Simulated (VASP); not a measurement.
# KBaCeBiO6 (F-43m) in VASP: a series of runs

KBaCeBiO6 is run at these levels: PBE-based screened hybrid with 15 % exact exchange, PBE-based screened hybrid with 90 % exact exchange; tasks: single point.

Program: VASP 6.6.1. These are calculated values, not measurements. Logs are shortened: lines on timing, memory, paths and dates and some standing lists are left out, and cuts for length are marked.

## 1. The cell of the first run

Symmetry: F-43m, No. 216, cubic system. Conventional cell: a = 8.728 Å, b = 8.728 Å, c = 8.728 Å, α = 90.00°, β = 90.00°, γ = 90.00°. K (site symmetry -43m) has 12 O at 3.09 Å and 4 Ce at 3.78 Å and 4 Bi at 3.78 Å within 4.1 Å. Ba (site symmetry -43m) has 12 O at 3.09 Å and 4 Ce at 3.78 Å and 4 Bi at 3.78 Å within 4.1 Å. Within 2.9 Å of Ce (site symmetry -43m) lie 6 O at 2.22 Å. Bi (site symmetry -43m) has 6 O at 2.14 Å within 2.8 Å. O (site symmetry 2mm) has 1 Bi at 2.14 Å and 1 Ce at 2.22 Å within 2.8 Å.

## 2. Single point, PBE-based screened hybrid with 15 % exact exchange

Input file POSCAR:

```
KBaCeBiO6
1.0
    0.0000000000      4.3639834000      4.3639834000
    4.3639834000      0.0000000000      4.3639834000
    4.3639834000      4.3639834000      0.0000000000
K Ba Ce Bi O
1 1 1 1 6
Direct
    0.7500000000      0.7500000000      0.7500000000
    0.2500000000      0.2500000000      0.2500000000
    0.5000000000      0.5000000000      0.5000000000
    0.0000000000      0.0000000000      0.0000000000
    0.7546644600      0.2453355400      0.2453355400
    0.2453355400      0.7546644600      0.7546644600
    0.7546644600      0.7546644600      0.2453355400
    0.2453355400      0.2453355400      0.7546644600
    0.2453355400      0.7546644600      0.2453355400
    0.7546644600      0.2453355400      0.7546644600
```

Input file INCAR.step1:

```
PREC = Accurate
ENCUT = 520
EDIFF = 1E-5
ISMEAR = 0
SIGMA = 0.01
LREAL = False
LASPH = True
NELM = 80
ALGO = Normal
ISIF = 2
LWAVE = True
LCHARG = False
NBANDS = 52
GGA = PE
LUSENCCL = False
```

Input file INCAR.step2:

```
PREC = Accurate
ENCUT = 520
EDIFF = 1E-6
ISMEAR = 0
SIGMA = 0.01
LREAL = False
LASPH = True
NELM = 80
ALGO = Normal
ISIF = 2
LWAVE = False
LCHARG = False
GGA = PE
LHFCALC = True
AEXX = 0.15
HFSCREEN = 0.2078
PRECFOCK = Fast
NBANDS = 52
ISTART = 1
LUSENCCL = False
```

Input file KPOINTS:

```
Automatic mesh
0
Gamma
  2 2 2
```

Potentials or basis: VASP PAW PBE potentials, release 64 (K_sv, Ba_sv, Ce, Bi_d, O).

Launch:

```bash
$ cat potpaw_PBE.64/K_sv/POTCAR potpaw_PBE.64/Ba_sv/POTCAR potpaw_PBE.64/Ce/POTCAR potpaw_PBE.64/Bi_d/POTCAR potpaw_PBE.64/O/POTCAR > POTCAR
$ cp INCAR.step1 INCAR
$ mpirun -np 1 vasp_std > vasp.out
$ cp INCAR.step2 INCAR
$ mpirun -np 1 vasp_std > vasp.out
```

OUTCAR:

```text
PREC = Accurate
   ENCUT = 520
   EDIFF = 1E-6
   ISMEAR = 0
   LREAL = False
   LASPH = True
   NELM = 80
   ISIF = 2
   GGA = PE
   LHFCALC = True
   AEXX = 0.15
   HFSCREEN = 0.2078
   PRECFOCK = Fast
   ISTART = 1

 ion  position               nearest neighbor table
   1  0.750  0.750  0.750-   4 3.78   4 3.78   4 3.78   4 3.78
   2  0.250  0.250  0.250-   5 3.09   7 3.09  10 3.09   6 3.09   7 3.09   9 3.09   6 3.09   8 3.09
                            10 3.09   5 3.09   8 3.09   9 3.09   3 3.78   4 3.78   4 3.78   4 3.78
   3  0.500  0.500  0.500-   5 2.22   6 2.22   7 2.22   8 2.22   9 2.22  10 2.22   2 3.78   2 3.78
                             2 3.78   2 3.78
   4  0.000  0.000  0.000-   5 2.14   6 2.14   7 2.14   8 2.14   9 2.14  10 2.14   1 3.78   1 3.78
                             1 3.78   2 3.78   1 3.78   2 3.78   2 3.78   2 3.78
   5  0.755  0.245  0.245-   4 2.14   3 2.22   2 3.09   2 3.09
   6  0.245  0.755  0.755-   4 2.14   3 2.22   2 3.09   2 3.09
   7  0.755  0.755  0.245-   4 2.14   3 2.22   2 3.09   2 3.09
   8  0.245  0.245  0.755-   4 2.14   3 2.22   2 3.09   2 3.09
   9  0.245  0.755  0.245-   4 2.14   3 2.22   2 3.09   2 3.09
  10  0.755  0.245  0.755-   4 2.14   3 2.22   2 3.09   2 3.09

  LATTYP: Found a face centered cubic cell.
 ALAT       =     8.7279668000

  Lattice vectors:

 A1 = (   0.0000000000,   4.3639834000,   4.3639834000)
 A2 = (   4.3639834000,   0.0000000000,   4.3639834000)
 A3 = (   4.3639834000,   4.3639834000,   0.0000000000)

Analysis of symmetry for initial positions (statically):
=====================================================================
 Subroutine PRICEL returns:
 Original cell was already a primitive cell.

 Routine SETGRP: Setting up the symmetry group for a
 face centered cubic supercell.

 Subroutine GETGRP returns: Found 24 space group operations
 (whereof 24 operations were pure point group operations)
 out of a pool of 48 trial point group operations.

The static configuration has the point symmetry T_d .

Analysis of symmetry for dynamics (positions and initial velocities):
=====================================================================
 Subroutine PRICEL returns:
 Original cell was already a primitive cell.

 Routine SETGRP: Setting up the symmetry group for a
 face centered cubic supercell.

 Subroutine GETGRP returns: Found 24 space group operations
 (whereof 24 operations were pure point group operations)
 out of a pool of 48 trial point group operations.

The dynamic configuration has the point symmetry T_d .

 Subroutine INISYM returns: Found 24 space group operations
 (whereof 24 operations are pure point group operations),
 and found     1 'primitive' translations

----------------------------------------------------------------------------------------

                                     Primitive cell

  volume of cell :     166.2185

  direct lattice vectors                    reciprocal lattice vectors
     0.000000000  4.363983400  4.363983400    -0.114574221  0.114574221  0.114574221
     4.363983400  0.000000000  4.363983400     0.114574221 -0.114574221  0.114574221
     4.363983400  4.363983400  0.000000000     0.114574221  0.114574221 -0.114574221

  length of vectors
     6.171604510  6.171604510  6.171604510     0.198448373  0.198448373  0.198448373

  position of ions in fractional coordinates (direct lattice)
     0.750000000  0.750000000  0.750000000
     0.250000000  0.250000000  0.250000000
     0.500000000  0.500000000  0.500000000
     0.000000000  0.000000000  0.000000000
     0.754664460  0.245335540  0.245335540
     0.245335540  0.754664460  0.754664460
     0.754664460  0.754664460  0.245335540
     0.245335540  0.245335540  0.754664460
     0.245335540  0.754664460  0.245335540
     0.754664460  0.245335540  0.754664460

  ion indices of the primitive-cell ions
   primitive index   ion index
                 1           1
                 2           2
                 3           3
                 4           4
                 5           5
                 6           6
                 7           7
                 8           8
                 9           9
                10          10

----------------------------------------------------------------------------------------

 KPOINTS: Automatic mesh

Automatic generation of k-mesh.
 Grid dimensions read from file:
 generate k-points for:    2    2    2

 Generating k-lattice:

  Cartesian coordinates                     Fractional coordinates (reciprocal lattice)
    -0.057287111  0.057287111  0.057287111     0.500000000  0.000000000  0.000000000
     0.057287111 -0.057287111  0.057287111     0.000000000  0.500000000  0.000000000
     0.057287111  0.057287111 -0.057287111     0.000000000  0.000000000  0.500000000

  Length of vectors
     0.099224186  0.099224186  0.099224186

  Shift w.r.t. Gamma in fractional coordinates (k-lattice)
     0.000000000  0.000000000  0.000000000

 Subroutine IBZKPT returns following result:
 ===========================================

 Found      3 irreducible k-points:

 Following reciprocal coordinates:
            Coordinates               Weight
  0.000000  0.000000  0.000000      1.000000
  0.500000  0.000000  0.000000      4.000000
  0.500000  0.500000  0.000000      3.000000
   k-points           NKPTS =      3   k-points in BZ     NKDIM =      8   number of bands    NBANDS=     52
   number of dos      NEDOS =    301   number of ions     NIONS =     10
   total plane-waves  NPLWV = 110592
   dimension x,y,z NGX =    48 NGY =   48 NGZ =   48
   dimension x,y,z NGXF=    96 NGYF=   96 NGZF=   96
   ions per type =               1   1   1   1   6
   NGX,Y,Z   is equivalent  to a cutoff of  12.93, 12.93, 12.93 a.u.
   NGXF,Y,Z  is equivalent  to a cutoff of  25.86, 25.86, 25.86 a.u.
 SYSTEM =  unknown system
   PREC   = accura    normal or accurate (medium, high low for compatibility)
   ISTART =      1    job   : 0-new  1-cont  2-samecut
   ICHARG =      0    charge: 1-file 2-atom 10-const
   ISPIN  =      1    spin polarized calculation?
   LNONCOLLINEAR =      F non collinear calculations
   LSORBIT =      F    spin-orbit coupling
   LASPH  =      T    aspherical Exc in radial PAW
   ENCUT  =  520.0 eV  38.22 Ry    6.18 a.u.  11.48 11.48 11.48*2*pi/ulx,y,z
   NELM   =     80;   NELMIN=  2; NELMDL=  0     # of ELM steps
   EDIFF  = 0.1E-05   stopping-criterion for ELM
   LREAL  =      F    real-space projection
   EDIFFG = 0.1E-04   stopping-criterion for IOM
   NSW    =      0    number of steps for IOM
   IBRION =     -1    ionic relax: 0-MD 1-quasi-New 2-CG
   NFREE  =      0    steps in history (QN), initial steepest desc. (CG)
   ISIF   =      2    stress and relaxation
   ISYM   =      3    0-nonsym 1-usesym 2-fastsym
   POTIM  = 0.5000    time-step for ionic-motion
   TEBEG  =    0.0;   TEEND  =   0.0 temperature during run
   PSTRESS=    0.0 pullay stress
   NELECT =      82.0000    total number of electrons
   NUPDOWN=      -1.0000    fix difference up-down
   EMIN   =  10.00;   EMAX   =-10.00  energy-range for DOS
   EFERMI =   0.00;   METHOD = LEGACY
   ISMEAR =     0;   SIGMA  =   0.01  broadening in eV -4-tet -1-fermi 0-gaus
   EFERMI_NEDOS =   21; number of points for ismear=-14 and -15
   IALGO  =     38    algorithm
   IMIX   =      1    mixing-type and parameters
     AMIX     =   0.40;   BMIX     =  1.00
     AMIX_MAG =   1.60;   BMIX_MAG =  1.00
  volume/ion in A,a.u.               =      16.62       112.17
  Fermi-wavevector in a.u.,A,eV,Ry     =   1.293559  2.444473 22.766571  1.673296
  Thomas-Fermi vector in A             =   2.425197
   LORBIT       =      0    0 simple, 1 ext, 2 COOP (PROOUT), +10 PAW based schemes
   GGA     = PE    functional components
   LHFCALC =     T    Hartree Fock is set to
   PRECFOCK=fast      Normal, Fast or Accurate (Low or Medium for compatibility)
   ENCUT4O =  -1.0   cutoff for four orbital integrals eV
   NKREDX  =     1    reduce k-point grid by
   NKREDY  =     1    reduce k-point grid by
   NKREDZ  =     1    reduce k-point grid by
   AEXX    =    0.1500 exact exchange contribution
   HFSCREEN=    0.2078 screening length (either q_TF or 0.3 A-1)
   HFSCREENC=   0.2078 screening length for correlation (either q_TF or 0.3 A-1)
   ENCUTFOCK=  -1.0 apply spherical cutoff to Coloumb kernel
   IVDW    =     0    specifies the selected vdW correction
   LEPSILON=     F    determine dielectric tensor
   LRPA    =     F    only Hartree local field effects (RPA)
 non-spin polarized calculation
 Gauss-broadening in eV      SIGMA  =   0.01
  energy-cutoff  :      520.00
  volume of cell :      166.22
 maximum number of plane-waves:      4477
 NGX is ok and might be reduce to    48
  NGX = 24; NGY = 24; NGZ = 24

 number of electron      82.0000009 magnetization

 Free energy of the ion-electron system (eV)
  ---------------------------------------------------
  ext. energy  EPLUGINS =         0.00000000
  ---------------------------------------------------
  free energy    TOTEN  =       -73.08307400 eV

  energy without entropy =      -73.08307400  energy(sigma->0) =      -73.08307400

 E-fermi :   2.0718     XC(G=0):  -8.9740

 val. band max:        1.9687905558   @ k =   0.0000   0.0000   0.0000
 cond. band min:       4.2954364348   @ k =   0.5000   0.5000   0.0000
 fundamental gap:      2.3266458789
 Fermi energy:         2.0717508352

 k-point     1 :       0.0000    0.0000    0.0000
  band No.  band energies     occupation
      1     -32.0105      2.00000
      2     -26.9625      2.00000
      3     -24.5516      2.00000
      4     -20.8027      2.00000
      5     -20.8027      2.00000
      6     -20.3791      2.00000
[... 44 lines left out ...]
     51       8.2425      0.00000
     52       8.2437      0.00000

 k-point     2 :       0.5000    0.0000    0.0000
  band No.  band energies     occupation
      1     -32.0099      2.00000
      2     -26.9624      2.00000
      3     -24.5507      2.00000
      4     -20.8121      2.00000
      5     -20.8121      2.00000
      6     -20.3789      2.00000
[... 44 lines left out ...]
     51       8.5413      0.00000
     52       8.6742      0.00000

 k-point     3 :       0.5000    0.5000    0.0000
  band No.  band energies     occupation
      1     -32.0097      2.00000
      2     -26.9625      2.00000
      3     -24.5502      2.00000
      4     -20.8022      2.00000
      5     -20.7997      2.00000
      6     -20.3787      2.00000
[... 44 lines left out ...]
     51       9.4256      0.00000
     52       9.5575      0.00000

------------------------ aborting loop because EDIFF is reached ----------------------------------------

  FORCE on cell =-STRESS in cart. coord.  units (eV):
  Direction    XX          YY          ZZ          XY          YZ          ZX
  --------------------------------------------------------------------------------------
  -------------------------------------------------------------------------------------
  Total       -3.6153666     -3.6153666     -3.6153666     -0.0000000     -0.0000000      0.0000000
  in kB      -34.8484659    -34.8484659    -34.8484659     -0.0000000     -0.0000000      0.0000000
  external PRESSURE =     -34.8484659 kB  Pullay stress =       0.0000000 kB

 VOLUME and BASIS-vectors are now :
 -----------------------------------------------------------------------------
  energy-cutoff  :      520.00
  volume of cell :      166.22
      direct lattice vectors                 reciprocal lattice vectors
     0.000000000  4.363983400  4.363983400    -0.114574221  0.114574221  0.114574221
     4.363983400  0.000000000  4.363983400     0.114574221 -0.114574221  0.114574221
     4.363983400  4.363983400  0.000000000     0.114574221  0.114574221 -0.114574221

 POSITION                                       TOTAL-FORCE (eV/Angst)
 -----------------------------------------------------------------------------------
      6.54598      6.54598      6.54598         0.000000      0.000000      0.000000
      2.18199      2.18199      2.18199         0.000000     -0.000000      0.000000
      4.36398      4.36398      4.36398         0.000000      0.000000      0.000000
      0.00000      0.00000      0.00000         0.000000      0.000000      0.000000
      2.14128      4.36398      4.36398        -0.426524     -0.000000      0.000000
      6.58669      4.36398      4.36398         0.426524     -0.000000      0.000000
      4.36398      4.36398      6.58669        -0.000000     -0.000000      0.426524
      4.36398      4.36398      2.14128        -0.000000     -0.000000     -0.426524
      4.36398      2.14128      4.36398        -0.000000     -0.426524      0.000000
      4.36398      6.58669      4.36398        -0.000000      0.426524      0.000000
 -----------------------------------------------------------------------------------
    total drift:                               -0.000050      0.000076      0.000056

  FREE ENERGIE OF THE ION-ELECTRON SYSTEM (eV)
  ---------------------------------------------------
  free  energy   TOTEN  =       -73.0830740041 eV

  energy  without entropy=      -73.0830740041  energy(sigma->0) =      -73.08307400
```

Run time: 5 min. Hardware: 1 × NVIDIA H100 80GB with 1 thread of AMD EPYC 7R13 (Zen 3), shared host; peak memory 1.3 GiB.

Results:

* Free energy: -73.0831 eV
* Pressure: -3.5 GPa
* Largest force: 0.427 eV/Å
* Band gap on the k mesh: 2.33 eV (least direct gap 2.36 eV)

Forces in eV/Å, atoms in the order of the input:
```
K    0.000  0.000  0.000
Ba   0.000  0.000  0.000
Ce   0.000  0.000  0.000
Bi   0.000  0.000  0.000
O   -0.427  0.000  0.000
O    0.427  0.000  0.000
O    0.000  0.000  0.427
O    0.000  0.000 -0.427
O    0.000 -0.427  0.000
O    0.000  0.427  0.000
```

Caveat: the k points lie up to 0.62 Å⁻¹ apart; the PAW data sets were made with another functional, which shifts forces and pressure a little; spin-orbit coupling is left out, which moves the levels of the heavy elements.

## 3. Single point, PBE-based screened hybrid with 90 % exact exchange

POSCAR is that of step 2.

Input file INCAR.step1:

```
SYSTEM = KBaCeBiO6
PREC     = Accurate       ! precision mode
ENCUT    = 520            ! plane-wave cutoff, eV
EDIFF    = 1E-5           ! SCF threshold, eV
ISMEAR   = 0              ! smearing method
SIGMA    = 0.01           ! smearing width, eV
LREAL    = .FALSE.        ! projectors in reciprocal space
LASPH    = .TRUE.         ! aspherical terms in the spheres
NELM     = 60             ! most SCF steps
ALGO     = Normal         ! electronic algorithm
ISIF     = 2              ! what is computed and relaxed
LWAVE    = .TRUE.         ! write WAVECAR
LCHARG   = .FALSE.        ! write CHGCAR
GGA      = PE             ! functional
NBANDS   = 52             ! bands
LUSENCCL = .FALSE.
```

Input file INCAR.step2:

```
SYSTEM = KBaCeBiO6
PREC     = Accurate       ! precision mode
ENCUT    = 520            ! plane-wave cutoff, eV
EDIFF    = 1E-6           ! SCF threshold, eV
ISMEAR   = 0              ! smearing method
SIGMA    = 0.01           ! smearing width, eV
LREAL    = .FALSE.        ! projectors in reciprocal space
LASPH    = .TRUE.         ! aspherical terms in the spheres
NELM     = 60             ! most SCF steps
ALGO     = Normal         ! electronic algorithm
ISIF     = 2              ! what is computed and relaxed
LWAVE    = .FALSE.        ! write WAVECAR
LCHARG   = .FALSE.        ! write CHGCAR
GGA      = PE             ! functional
LHFCALC  = .TRUE.         ! exact exchange
AEXX     = 0.9            ! exact-exchange fraction
HFSCREEN = 0.2078         ! screening, 1/A
PRECFOCK = Fast         
ISTART   = 1            
NBANDS   = 52             ! bands
LUSENCCL = .FALSE.
```

Input file KPOINTS:

```
Automatic mesh
0
G
  2 2 2
  0 0 0
```

Potentials or basis: VASP PAW PBE potentials, release 64 (K_sv, Ba_sv, Ce, Bi_d, O).

Launch:

```bash
$ cat potpaw_PBE.64/K_sv/POTCAR potpaw_PBE.64/Ba_sv/POTCAR potpaw_PBE.64/Ce/POTCAR potpaw_PBE.64/Bi_d/POTCAR potpaw_PBE.64/O/POTCAR > POTCAR
$ cp INCAR.step1 INCAR
$ mpirun -np 1 vasp_std > vasp.out
$ cp INCAR.step2 INCAR
$ mpirun -np 1 vasp_std > vasp.out
```

Run time: 6.5 min. Hardware: 1 × NVIDIA H100 80GB with 1 thread of AMD EPYC 7R13 (Zen 3), shared host; peak memory 1.3 GiB.

Results (log left out):

| Property | Result |
| --- | --- |
| Free energy | -121.8985 eV |
| Pressure | -16.6 GPa |
| Largest force | 1.588 eV/Å |
| Band gap on the k mesh | 6.61 eV (least direct gap 7.11 eV) |

Forces on the atoms (eV/Å):
```
K    0.000  0.000  0.000
Ba   0.000  0.000  0.000
Ce   0.000  0.000  0.000
Bi   0.000  0.000  0.000
O   -1.588  0.000  0.000
O    1.588  0.000  0.000
O    0.000  0.000  1.588
O    0.000  0.000 -1.588
O    0.000 -1.588  0.000
O    0.000  1.588  0.000
```

Levels at points of the mesh, in eV from the valence-band top:
```csv
k point,band 37,band 38,band 39,band 40,band 41,band 42,band 43,band 44,band 45,band 46
"(0.00, 0.00, 0.00)",-1.20,-1.20,-0.47,-0.47,-0.47,7.54,10.57,10.57,10.57,10.61
"(0.50, 0.00, 0.00)",-1.08,-1.08,-0.99,0.00,0.00,8.09,10.58,10.74,10.74,10.89
"(0.50, 0.50, 0.00)",-1.37,-1.22,-1.12,-1.12,-0.50,6.61,10.59,10.61,10.68,10.68
```

Caveat: the k points lie up to 0.62 Å⁻¹ apart; the PAW data sets were made with another functional, which shifts forces and pressure a little; spin-orbit coupling is left out, which moves the levels of the heavy elements. A k mesh can miss the band edges.
